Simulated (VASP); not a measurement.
# KLuO3 (Pm-3m) in VASP: single point with LDA

Aim: the single point of KLuO3 with LDA.

Program: VASP 6.6.1. These are calculated values, not measurements. Logs are shortened: lines on timing, memory, paths and dates and some standing lists are left out, and cuts for length are marked.

### 1 Starting point

The structure is cubic, space group Pm-3m (No. 221). Conventional cell: a = 4.180 Å, b = 4.180 Å, c = 4.180 Å, α = 90.00°, β = 90.00°, γ = 90.00°. Around K (site symmetry m-3m) lie 12 O at 2.96 Å. Lu (site symmetry m-3m) has 6 O at 2.09 Å as nearest neighbours. O (site symmetry 4/mmm) is surrounded by 2 Lu at 2.09 Å.

The cell comes from a database or a generator and needn't be the stable form of this composition.

### 2 Single point, LDA

The input, INCAR:

```
PREC = Accurate
ENCUT = 520
EDIFF = 1E-6
ISMEAR = -1
SIGMA = 0.02
LREAL = False
LASPH = True
NELM = 100
ALGO = Normal
ISIF = 2
LWAVE = False
LCHARG = False
GGA = CA
NBANDS = 34
```

The input, KPOINTS:

```
Automatic mesh
0
Gamma
  6 6 6
```

The input, POSCAR:

```
KLuO3
1.0
    4.1798302129      0.0000000000      0.0000000000
    0.0000000000      4.1798302129      0.0000000000
    0.0000000000      0.0000000000      4.1798302129
K Lu O
1 1 3
Direct
    0.0000000000      0.0000000000      0.0000000000
    0.5000000000      0.5000000000      0.5000000000
    0.5000000000      0.5000000000      0.0000000000
    0.5000000000      0.0000000000      0.5000000000
    0.0000000000      0.5000000000      0.5000000000
```

Potentials or basis: VASP PAW PBE potentials, release 64 (K_sv, Lu, O).

Launch:

```bash
> cat potpaw_PBE.64/K_sv/POTCAR potpaw_PBE.64/Lu/POTCAR potpaw_PBE.64/O/POTCAR > POTCAR
> mpirun -np 1 vasp_std > vasp.out
```

OUTCAR:

```text
PREC = Accurate
   ENCUT = 520
   EDIFF = 1E-6
   ISMEAR = -1
   LREAL = False
   LASPH = True
   NELM = 100
   ISIF = 2
   GGA = CA

 ion  position               nearest neighbor table
   1  0.000  0.000  0.000-   2 3.62   2 3.62   2 3.62   2 3.62   2 3.62   2 3.62   2 3.62   2 3.62

   2  0.500  0.500  0.500-   3 2.09   4 2.09   5 2.09   3 2.09   4 2.09   5 2.09   1 3.62   1 3.62
                             1 3.62   1 3.62   1 3.62   1 3.62   1 3.62   1 3.62
   3  0.500  0.500  0.000-   2 2.09   2 2.09
   4  0.500  0.000  0.500-   2 2.09   2 2.09
   5  0.000  0.500  0.500-   2 2.09   2 2.09

  LATTYP: Found a simple cubic cell.
 ALAT       =     4.1798302129

  Lattice vectors:

 A1 = (   4.1798302129,   0.0000000000,   0.0000000000)
 A2 = (   0.0000000000,   4.1798302129,   0.0000000000)
 A3 = (   0.0000000000,   0.0000000000,   4.1798302129)

Analysis of symmetry for initial positions (statically):
=====================================================================
 Subroutine PRICEL returns:
 Original cell was already a primitive cell.

 Routine SETGRP: Setting up the symmetry group for a
 simple cubic supercell.

 Subroutine GETGRP returns: Found 48 space group operations
 (whereof 48 operations were pure point group operations)
 out of a pool of 48 trial point group operations.

The static configuration has the point symmetry O_h .

Analysis of symmetry for dynamics (positions and initial velocities):
=====================================================================
 Subroutine PRICEL returns:
 Original cell was already a primitive cell.

 Routine SETGRP: Setting up the symmetry group for a
 simple cubic supercell.

 Subroutine GETGRP returns: Found 48 space group operations
 (whereof 48 operations were pure point group operations)
 out of a pool of 48 trial point group operations.

The dynamic configuration has the point symmetry O_h .

 Subroutine INISYM returns: Found 48 space group operations
 (whereof 48 operations are pure point group operations),
 and found     1 'primitive' translations

----------------------------------------------------------------------------------------

                                     Primitive cell

  volume of cell :      73.0257

[... 88 lines left out ...]
   NELM   =    100;   NELMIN=  2; NELMDL= -5     # of ELM steps
   EDIFF  = 0.1E-05   stopping-criterion for ELM
   LREAL  =      F    real-space projection
   EDIFFG = 0.1E-04   stopping-criterion for IOM
   NSW    =      0    number of steps for IOM
   IBRION =     -1    ionic relax: 0-MD 1-quasi-New 2-CG
   NFREE  =      0    steps in history (QN), initial steepest desc. (CG)
   ISIF   =      2    stress and relaxation
   ISYM   =      2    0-nonsym 1-usesym 2-fastsym
   POTIM  = 0.5000    time-step for ionic-motion
   TEBEG  =    0.0;   TEEND  =   0.0 temperature during run
   PSTRESS=    0.0 pullay stress
   NELECT =      52.0000    total number of electrons
   NUPDOWN=      -1.0000    fix difference up-down
   EMIN   =  10.00;   EMAX   =-10.00  energy-range for DOS
   EFERMI =   0.00;   METHOD = LEGACY
   ISMEAR =    -1;   SIGMA  =   0.02  broadening in eV -4-tet -1-fermi 0-gaus
   EFERMI_NEDOS =   21; number of points for ismear=-14 and -15
   IALGO  =     38    algorithm
   IMIX   =      4    mixing-type and parameters
     AMIX     =   0.40;   BMIX     =  1.00
     AMIX_MAG =   1.60;   BMIX_MAG =  1.00
  volume/ion in A,a.u.               =      14.61        98.56
  Fermi-wavevector in a.u.,A,eV,Ry     =   1.461899  2.762588 29.077665  2.137148
  Thomas-Fermi vector in A             =   2.578176
   LORBIT       =      0    0 simple, 1 ext, 2 COOP (PROOUT), +10 PAW based schemes
   GGA     = CA    functional components
   LHFCALC =     F    Hartree Fock is set to
   AEXX    =    0.0000 exact exchange contribution
   IVDW    =     0    specifies the selected vdW correction
   LEPSILON=     F    determine dielectric tensor
   LRPA    =     F    only Hartree local field effects (RPA)
 non-spin polarized calculation
  energy-cutoff  :      520.00
  volume of cell :       73.03
 maximum number of plane-waves:      1984
 NGX is ok and might be reduce to    32
   NGX = 15   NGY = 15   NGZ = 15

 number of electron      51.9999986 magnetization

 Free energy of the ion-electron system (eV)
  ---------------------------------------------------
  ext. energy  EPLUGINS =         0.00000000
  ---------------------------------------------------
  free energy    TOTEN  =       -33.18901161 eV

  energy without entropy =      -33.17886223  energy(sigma->0) =      -33.18393692

 E-fermi :  -0.7110     XC(G=0): -10.9264

 val. band max:       -0.7154183250   @ k =   0.5000   0.5000   0.0000
 cond. band min:      -0.7106806315   @ k =   0.3333   0.3333   0.1667
 fundamental gap:      0.0047376935
 Fermi energy:        -0.7110138480

 k-point     1 :       0.0000    0.0000    0.0000
  band No.  band energies     occupation
      1     -53.1930      2.00000
      2     -27.3900      2.00000
      3     -24.2397      2.00000
      4     -24.2397      2.00000
      5     -24.2397      2.00000
      6     -16.8108      2.00000
[... 729 lines left out ...]
     33       9.2749      0.00000
     34       9.5279      0.00000

------------------------ aborting loop because EDIFF is reached ----------------------------------------

  FORCE on cell =-STRESS in cart. coord.  units (eV):
  Direction    XX          YY          ZZ          XY          YZ          ZX
  --------------------------------------------------------------------------------------
  -------------------------------------------------------------------------------------
  Total        0.5122522      0.5122522      0.5122522      0.0000000     -0.0000000     -0.0000000
  in kB       11.2387620     11.2387620     11.2387620      0.0000000     -0.0000000     -0.0000000
  external PRESSURE =      11.2387620 kB  Pullay stress =       0.0000000 kB

 VOLUME and BASIS-vectors are now :
 -----------------------------------------------------------------------------
  energy-cutoff  :      520.00
  volume of cell :       73.03
      direct lattice vectors                 reciprocal lattice vectors
     4.179830213  0.000000000  0.000000000     0.239244168  0.000000000  0.000000000
     0.000000000  4.179830213  0.000000000     0.000000000  0.239244168  0.000000000
     0.000000000  0.000000000  4.179830213     0.000000000  0.000000000  0.239244168

 POSITION                                       TOTAL-FORCE (eV/Angst)
 -----------------------------------------------------------------------------------
      0.00000      0.00000      0.00000         0.000000      0.000000      0.000000
      2.08992      2.08992      2.08992         0.000000      0.000000      0.000000
      2.08992      2.08992      0.00000         0.000000      0.000000      0.000000
      2.08992      0.00000      2.08992         0.000000      0.000000      0.000000
      0.00000      2.08992      2.08992         0.000000      0.000000      0.000000
 -----------------------------------------------------------------------------------
    total drift:                                0.000000     -0.000000     -0.000000

  FREE ENERGIE OF THE ION-ELECTRON SYSTEM (eV)
  ---------------------------------------------------
  free  energy   TOTEN  =       -33.1890116058 eV

  energy  without entropy=      -33.1788622281  energy(sigma->0) =      -33.18393692
```

stdout:

```text
POSCAR found type information on POSCAR K LuO
 POSCAR found :  3 types and       5 ions
 scaLAPACK will be used
 -----------------------------------------------------------------------------
|                                                                             |
|                                                                             |
|     You enforced a specific xc type in the INCAR file but a different       |
|     I HOPE YOU KNOW WHAT YOU ARE DOING!                                     |
|                                                                             |
 -----------------------------------------------------------------------------

 LDA part: xc-table for (Slater(with rela. corr.)+CA(PZ))
 , standard interpolation
 POSCAR, INCAR and KPOINTS ok, starting setup
 FFT: planning ... GRIDC
 FFT: planning ... GRID_SOFT
 FFT: planning ... GRID
 WAVECAR not read
 entering main loop
```

Run time: 42 s. Hardware: 1 thread of Intel Xeon Platinum 8559C (Emerald Rapids), shared host; peak memory 0.18 GiB.

Results:

```
Free energy            : -33.1890 eV
Pressure               : 1.1 GPa
Band gap on the k mesh : none (metal or under the smearing width)
```

Levels at points of the mesh, in eV from the Fermi level:
```
           k point  band 23  band 24  band 25  band 26  band 27  band 28  band 29  band 30
(0.00, 0.00, 0.00)    -0.36    -0.36     0.45     0.45     0.45     6.09     6.12     6.12
(0.50, 0.00, 0.00)    -1.06    -1.06    -0.66     0.31     0.31     6.54     8.36     8.36
(0.50, 0.50, 0.00)    -1.55    -0.68    -0.68     0.00     0.19     8.27     8.27     9.34
(0.50, 0.50, 0.50)    -2.19    -2.18     0.22     0.22     0.22     9.08     9.08     9.08
```

Caveat: the PAW data sets were made with another functional, which shifts forces and pressure a little. The run has no spin-orbit coupling, so splittings on Lu are missing.
